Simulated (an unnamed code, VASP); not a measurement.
# Cross-check of As between VASP and the unnamed code

Wanted: the spread between two codes on one cell, functional and k mesh. The cell is taken from a series of runs on this material, whose earlier steps may have relaxed, scaled, displaced or heated it; both programs get it as it stands.

Calculated with the unnamed code; plane waves, with VASP 6.6.1 beside it; PBEsol.

## Step 1: The starting structure

It takes space group Imma (No. 74, orthorhombic). The conventional cell has a = 3.735 Å, b = 5.439 Å, c = 4.071 Å, α = 90.00°, β = 90.00°, γ = 90.00°. Nearest to As lie 4 As at 2.50 to 2.75 Å.

Structure file:

```
As
1.0
    -1.86744    2.71953    2.03558
     1.86744   -2.71953    2.03558
     1.86744    2.71953   -2.03558
As
2
Direct
  0.20322 0.45322 0.75000
  0.79678 0.54678 0.25000
```

## Step 2: VASP: zone-centre phonons, PBEsol

Second derivatives magnify differences that forces hide, and they need a tight electronic threshold.

Lines of VASP's logs that name or quote its potential files are left out.

The input, INCAR:

```
SYSTEM = As
PREC = Accurate
ENCUT = 600
EDIFF = 1E-08
NELM = 120
ISMEAR = 1
SIGMA = 0.15
LREAL = .FALSE.
ALGO = Normal
GGA = PS
NBANDS = 21
LORBIT = 11
LWAVE = .FALSE.
LCHARG = .FALSE.
ISIF = 2
IBRION = 8
LASPH = .TRUE.
GGA_COMPAT = .FALSE.
KPAR = 2
```

The input, POSCAR:

```
As
1.0
   -1.8674432887      2.7195348187      2.0355824433
    1.8674432887     -2.7195348187      2.0355824433
    1.8674432887      2.7195348187     -2.0355824433
As
2
Direct
    0.2032208947      0.4532208947      0.7500000000
    0.7967791053      0.5467791053      0.2500000000
```

The input, KPOINTS:

```
Automatic mesh
0
Gamma
14 14 14
0 0 0
```

PAW data sets: As_d (PBE family, release 64).

Started as:

```
mpirun -np 2 vasp_std
```

Numbers of over 12 decimals in the logs are rounded to 6 here.

Output:

```text
[banner, memory and clock lines left out]
running    2 mpi-ranks, on    1 nodes
 distrk:  each k-point on    1 cores,    2 groups
 distr:  one band on    1 cores,    1 groups

 POSCAR found type information on POSCAR As
 POSCAR found :  1 types and       2 ions
|                                                                             |
|               ----> ADVICE to this user running VASP <----                  |
|                                                                             |
|     You enforced a specific xc type in the INCAR file but a different       |
|     [... a line on the potential file left out ...]
|     I HOPE YOU KNOW WHAT YOU ARE DOING!                                     |
|                                                                             |

 LDA part: xc-table for (Slater+PW92), standard interpolation
 POSCAR, INCAR and KPOINTS ok, starting setup
 FFT: planning ... GRIDC
 FFT: planning ... GRID_SOFT
 FFT: planning ... GRID
 WAVECAR not read
 entering main loop
       N       E                     dE             d eps       ncg     rms          rms(c)
DAV:   1     0.201216670856E+03    0.20122E+03   -0.14608E+04 23191   0.745E+03
DAV:   2     0.193573032277E+02   -0.18186E+03   -0.17375E+03 18196   0.914E+02
DAV:   3    -0.883433287032E+01   -0.28192E+02   -0.27517E+02 19855   0.156E+02
DAV:   4    -0.102392192602E+02   -0.14049E+01   -0.13985E+01 20613   0.401E+01
DAV:   5    -0.102661864465E+02   -0.26967E-01   -0.26966E-01 20021   0.683E+00    0.385E+00
DAV:   6    -0.102417156309E+02    0.24471E-01   -0.10504E-02 21891   0.123E+00    0.223E+00
DAV:   7    -0.102292987039E+02    0.12417E-01   -0.11959E-02 22911   0.125E+00    0.917E-02
DAV:   8    -0.102294081405E+02   -0.10944E-03   -0.96592E-04 20188   0.517E-01    0.194E-02
DAV:   9    -0.102294092741E+02   -0.11335E-05   -0.25110E-05 22298   0.768E-02    0.683E-03
DAV:  10    -0.102294089409E+02    0.33317E-06   -0.51414E-06 24993   0.453E-02    0.159E-03
DAV:  11    -0.102294090536E+02   -0.11266E-06   -0.25044E-07 21882   0.743E-03    0.762E-04
DAV:  12    -0.102294090724E+02   -0.18787E-07   -0.15571E-08 17793   0.112E-03    0.713E-05
DAV:  13    -0.102294090676E+02    0.47312E-08   -0.97461E-10 11108   0.538E-04
   1 F= -.10229409E+02 E0= -.10229546E+02  d E =0.411927E-03
 Linear response reoptimize wavefunctions to high precision
DAV:   1    -0.102294090676E+02   -0.20918E-10   -0.38858E-10 11488   0.376E-04
 Linear response DOF=           3
 Linear response progress:
  Degree of freedom:   1/  3
       N       E                     dE             d eps       ncg     rms          rms(c)
RMM:   1    -0.104508768053E+00   -0.10451E+00    0.43187E+02 38441   0.663E+02
RMM:   2    -0.117403149682E+00   -0.12894E-01   -0.77891E-02 55191   0.245E+00    0.689E-02
RMM:   3    -0.117977073672E+00   -0.57392E-03   -0.52446E-03 70618   0.596E-01    0.518E-02
RMM:   4    -0.117973347498E+00    0.37262E-05   -0.23711E-04 69914   0.138E-01    0.192E-02
RMM:   5    -0.118057920679E+00   -0.84573E-04   -0.35415E-05 68469   0.481E-02    0.233E-03
RMM:   6    -0.118068251897E+00   -0.10331E-04   -0.11559E-05 70848   0.203E-02    0.110E-03
RMM:   7    -0.118071460516E+00   -0.32086E-05   -0.45297E-06 67267   0.105E-02    0.469E-04
RMM:   8    -0.118072579233E+00   -0.11187E-05   -0.23615E-06 70622   0.676E-03    0.223E-04
RMM:   9    -0.118073475263E+00   -0.89603E-06   -0.11659E-06 71862   0.482E-03    0.714E-05
RMM:  10    -0.118073781614E+00   -0.30635E-06   -0.58032E-07 72413   0.364E-03    0.495E-05
RMM:  11    -0.118074197166E+00   -0.41555E-06   -0.43628E-07 72337   0.287E-03    0.247E-05
RMM:  12    -0.118075017439E+00   -0.82027E-06   -0.36838E-07 73445   0.235E-03    0.703E-05
RMM:  13    -0.118074292145E+00    0.72529E-06   -0.41129E-07 69410   0.191E-03    0.697E-05
RMM:  14    -0.118074548166E+00   -0.25602E-06   -0.23423E-07 64756   0.150E-03    0.441E-05
[...]
RMM:  20    -0.118074687031E+00   -0.14401E-06   -0.57828E-08 78568   0.507E-04    0.776E-05
RMM:  21    -0.118074803244E+00   -0.11621E-06   -0.83330E-08 79251   0.431E-04    0.628E-05
RMM:  22    -0.118074882087E+00   -0.78843E-07   -0.19332E-08 75783   0.363E-04    0.526E-05
RMM:  23    -0.118074989692E+00   -0.10760E-06   -0.67023E-09 79432   0.315E-04    0.374E-05
RMM:  24    -0.118075102671E+00   -0.11298E-06    0.64237E-09 79926   0.273E-04    0.206E-05
RMM:  25    -0.118075193703E+00   -0.91032E-07    0.12406E-08 76583   0.234E-04    0.711E-06
RMM:  26    -0.118075223228E+00   -0.29525E-07    0.23037E-08 78654   0.195E-04    0.334E-06
RMM:  27    -0.118075223647E+00   -0.41829E-09    0.23284E-08 79820   0.165E-04    0.442E-06
 first order change of Fermi-energy   0.16013E-03
 force on displaced ion       1 direction 1 :  -4.537  -0.000  -0.003
 Linear response progress:
  Degree of freedom:   2/  3
       N       E                     dE             d eps       ncg     rms          rms(c)
RMM:   1    -0.104796375726E+00   -0.10480E+00    0.44617E+02 38586   0.671E+02
RMM:   2    -0.117328772647E+00   -0.12532E-01   -0.74685E-02 56226   0.231E+00    0.797E-02
RMM:   3    -0.117692451003E+00   -0.36368E-03   -0.46974E-03 70638   0.547E-01    0.523E-02
RMM:   4    -0.117654563640E+00    0.37887E-04   -0.21964E-04 70204   0.125E-01    0.210E-02
RMM:   5    -0.117747023807E+00   -0.92460E-04   -0.31384E-05 70155   0.417E-02    0.245E-03
RMM:   6    -0.117768129724E+00   -0.21106E-04   -0.60701E-06 69036   0.149E-02    0.972E-04
RMM:   7    -0.117774322603E+00   -0.61929E-05   -0.22084E-06 66797   0.677E-03    0.421E-04
RMM:   8    -0.117773894580E+00    0.42802E-06   -0.10032E-06 70737   0.379E-03    0.128E-04
RMM:   9    -0.117774527787E+00   -0.63321E-06   -0.41504E-07 70658   0.233E-03    0.886E-05
RMM:  10    -0.117775333926E+00   -0.80614E-06   -0.64233E-08 71542   0.162E-03    0.236E-05
RMM:  11    -0.117775527130E+00   -0.19320E-06   -0.46361E-08 72788   0.118E-03    0.294E-05
RMM:  12    -0.117775688080E+00   -0.16095E-06    0.52033E-08 72841   0.898E-04    0.200E-05
RMM:  13    -0.117775788374E+00   -0.10029E-06    0.45226E-08 73754   0.705E-04    0.118E-05
RMM:  14    -0.117775997225E+00   -0.20885E-06    0.98014E-08 72747   0.574E-04    0.953E-06
RMM:  15    -0.117775933638E+00    0.63586E-07    0.74659E-08 69457   0.450E-04    0.203E-06
RMM:  16    -0.117775942314E+00   -0.86758E-08    0.63336E-08 80524   0.365E-04    0.327E-06
 first order change of Fermi-energy   0.11237E-04
 force on displaced ion       1 direction 2 :  -0.000  -0.480  -0.000
 Linear response progress:
  Degree of freedom:   3/  3
       N       E                     dE             d eps       ncg     rms          rms(c)
RMM:   1    -0.104186467482E+00   -0.10419E+00    0.44110E+02 21413   0.669E+02
RMM:   2    -0.117878282897E+00   -0.13692E-01   -0.79575E-02 30624   0.263E+00    0.697E-02
RMM:   3    -0.118318910483E+00   -0.44063E-03   -0.67248E-03 39831   0.719E-01    0.530E-02
RMM:   4    -0.118168987040E+00    0.14992E-03   -0.31385E-04 37380   0.167E-01    0.236E-02
RMM:   5    -0.118193616430E+00   -0.24629E-04   -0.47856E-05 39965   0.659E-02    0.625E-03
RMM:   6    -0.118212923480E+00   -0.19307E-04   -0.69046E-06 36898   0.217E-02    0.259E-03
RMM:   7    -0.118226231354E+00   -0.13308E-04   -0.19828E-06 37577   0.105E-02    0.591E-04
RMM:   8    -0.118224706648E+00    0.15247E-05   -0.10307E-06 36555   0.592E-03    0.267E-04
RMM:   9    -0.118225344488E+00   -0.63784E-06   -0.57623E-07 40335   0.366E-03    0.151E-04
RMM:  10    -0.118225915576E+00   -0.57109E-06   -0.15760E-07 39886   0.243E-03    0.875E-05
RMM:  11    -0.118226630379E+00   -0.71480E-06   -0.14693E-07 37389   0.185E-03    0.231E-05
RMM:  12    -0.118226358910E+00    0.27147E-06   -0.83266E-08 38077   0.141E-03    0.544E-05
RMM:  13    -0.118226466428E+00   -0.10752E-06    0.71282E-08 36843   0.112E-03    0.527E-05
RMM:  14    -0.118226441976E+00    0.24452E-07    0.34724E-08 41530   0.892E-04    0.712E-05
RMM:  15    -0.118226661107E+00   -0.21913E-06   -0.35290E-08 39224   0.751E-04    0.397E-05
RMM:  16    -0.118226735614E+00   -0.74507E-07   -0.40026E-09 43020   0.610E-04    0.340E-05
RMM:  17    -0.118226759956E+00   -0.24342E-07    0.42530E-08 43677   0.498E-04    0.357E-05
RMM:  18    -0.118226761899E+00   -0.19426E-08    0.59286E-08 47673   0.412E-04    0.406E-05
 first order change of Fermi-energy  -0.34333E+00
 force on displaced ion       1 direction 3 :   0.000   0.000  -7.621
 Linear response finished
```

OUTCAR, selected parts (step 2):

```text
ion  position               nearest neighbor table
   1  0.203  0.453  0.750-   2 2.50   2 2.50   2 2.75   2 2.75
   2  0.797  0.547  0.250-   1 2.50   1 2.50   1 2.75   1 2.75

  LATTYP: Found a body centered orthorhombic cell.
 ALAT       =     3.7348865774
 B/A-ratio  =     1.0900370874
 C/A-ratio  =     1.4562877680

 Subroutine GETGRP returns: Found  8 space group operations
 (whereof  4 operations were pure point group operations)

The static configuration has the point symmetry C_2h.
 The point group associated with its full space group is D_2h.

 Found    428 irreducible k-points:

   k-points           NKPTS =    428   k-points in BZ     NKDIM =    428   number of bands    NBANDS=     21

   dimension x,y,z NGX =    32 NGY =   32 NGZ =   32
   dimension x,y,z NGXF=    64 NGYF=   64 NGZF=   64

   ENCUT  =  600.0 eV  44.10 Ry    6.64 a.u.   7.74  7.74  7.74*2*pi/ulx,y,z

   NELECT =      30.0000    total number of electrons

 k-points in reciprocal lattice and weights: Automatic mesh
   0.00000000  0.00000000  0.00000000       0.000
   0.07142857  0.00000000  0.00000000       0.001
   0.14285714  0.00000000  0.00000000       0.001
   0.21428571  0.00000000  0.00000000       0.001
   0.28571429  0.00000000  0.00000000       0.001
   0.35714286  0.00000000  0.00000000       0.001
   0.42857143  0.00000000  0.00000000       0.001
   0.50000000  0.00000000  0.00000000       0.001
   0.00000000  0.07142857  0.00000000       0.001
[...]
-0.42857143 -0.42857143  0.42857143       0.001
   0.50000000  0.50000000  0.50000000       0.000

 average (electrostatic) potential at core
       1 -33.3382       2 -33.3382

  Total        0.0202376      0.0316753      0.0240252      0.0000000      0.0000000      0.0000000
  in kB        0.7841117      1.2272704      0.9308664      0.0000000      0.0000000      0.0000000
  external PRESSURE =       0.9807495 kB  Pullay stress =       0.0000000 kB

  energy-cutoff  :      600.00
  volume of cell :       41.35
      direct lattice vectors                 reciprocal lattice vectors
    -1.867443289  2.719534819  2.035582443     0.000000000  0.183854973  0.245629943
     1.867443289 -2.719534819  2.035582443     0.267745748  0.000000000  0.245629943
     1.867443289  2.719534819 -2.035582443     0.267745748  0.183854973  0.000000000

 POSITION                                       TOTAL-FORCE (eV/Angst)
 -----------------------------------------------------------------------------------
      1.86744      1.35977     -0.19045         0.000000      0.000000      0.003205
     -0.00000      1.35977      2.22603        -0.000000     -0.000000     -0.003205
 -----------------------------------------------------------------------------------
    total drift:                               -0.000000      0.000000     -0.000000

 Eigenvectors and eigenvalues of the dynamical matrix
 ----------------------------------------------------

   1 f  =    7.051208 THz    44.304049 2PiTHz  235.202997 cm-1    29.161442 meV
             X         Y         Z           dx          dy          dz
      1.867443  1.359767 -0.190445     0.000000    0.000000    0.707107
     -0.000000  1.359767  2.226028     0.000000    0.000000   -0.707107

   2 f  =    5.440667 THz    34.184716 2PiTHz  181.481101 cm-1    22.500779 meV
             X         Y         Z           dx          dy          dz
      1.867443  1.359767 -0.190445    -0.707107    0.000000    0.000000
     -0.000000  1.359767  2.226028     0.707107    0.000000    0.000000

   3 f  =    1.769785 THz    11.119888 2PiTHz   59.033679 cm-1     7.319240 meV
             X         Y         Z           dx          dy          dz
      1.867443  1.359767 -0.190445     0.000000    0.707107   -0.000000
     -0.000000  1.359767  2.226028     0.000000   -0.707107    0.000000

   4 f  =    0.000000 THz     0.000000 2PiTHz    0.000000 cm-1     0.000000 meV
             X         Y         Z           dx          dy          dz
      1.867443  1.359767 -0.190445     0.707107    0.000000    0.000000
     -0.000000  1.359767  2.226028     0.707107    0.000000    0.000000

   5 f  =    0.000000 THz     0.000000 2PiTHz    0.000000 cm-1     0.000000 meV
             X         Y         Z           dx          dy          dz
      1.867443  1.359767 -0.190445     0.000000    0.000000    0.707107
     -0.000000  1.359767  2.226028     0.000000    0.000000    0.707107

   6 f/i=    0.000000 THz     0.000000 2PiTHz    0.000001 cm-1     0.000000 meV
             X         Y         Z           dx          dy          dz
      1.867443  1.359767 -0.190445     0.000000    0.707107   -0.000000
     -0.000000  1.359767  2.226028     0.000000    0.707107    0.000000

 ELASTIC MODULI CONTR FROM IONIC RELAXATION (kBar)
 Direction    XX          YY          ZZ          XY          YZ          ZX
 --------------------------------------------------------------------------------
 XX        -130.1121    -20.2161   -271.5699      0.0000      0.0000      0.0000
 YY         -20.2161     -3.1411    -42.1950      0.0000      0.0000      0.0000
 ZZ        -271.5699    -42.1950   -566.8206      0.0000      0.0000      0.0000
 XY           0.0000      0.0000      0.0000      0.0000      0.0000      0.0000
 YZ           0.0000      0.0000      0.0000      0.0000  -1750.9636      0.0000
 ZX           0.0000      0.0000      0.0000      0.0000      0.0000   -354.8374
 --------------------------------------------------------------------------------
```

[end of part 1 of 2]

[Lines on the potential files, build, host, timing and source positions are cut from VASP's logs without a mark.]

[Logs are printed without paths, hosts, clocks, repeated set-up lines and the standing remarks that a program may print on its own settings, such as how far it seeks lower states.]

[Hosts, paths, dates, database ids (printed as entryN), source tags and the programs' standing remarks are cut or masked in the printed files.]

[VASP runs that did not converge can be left out without a line of their own.]
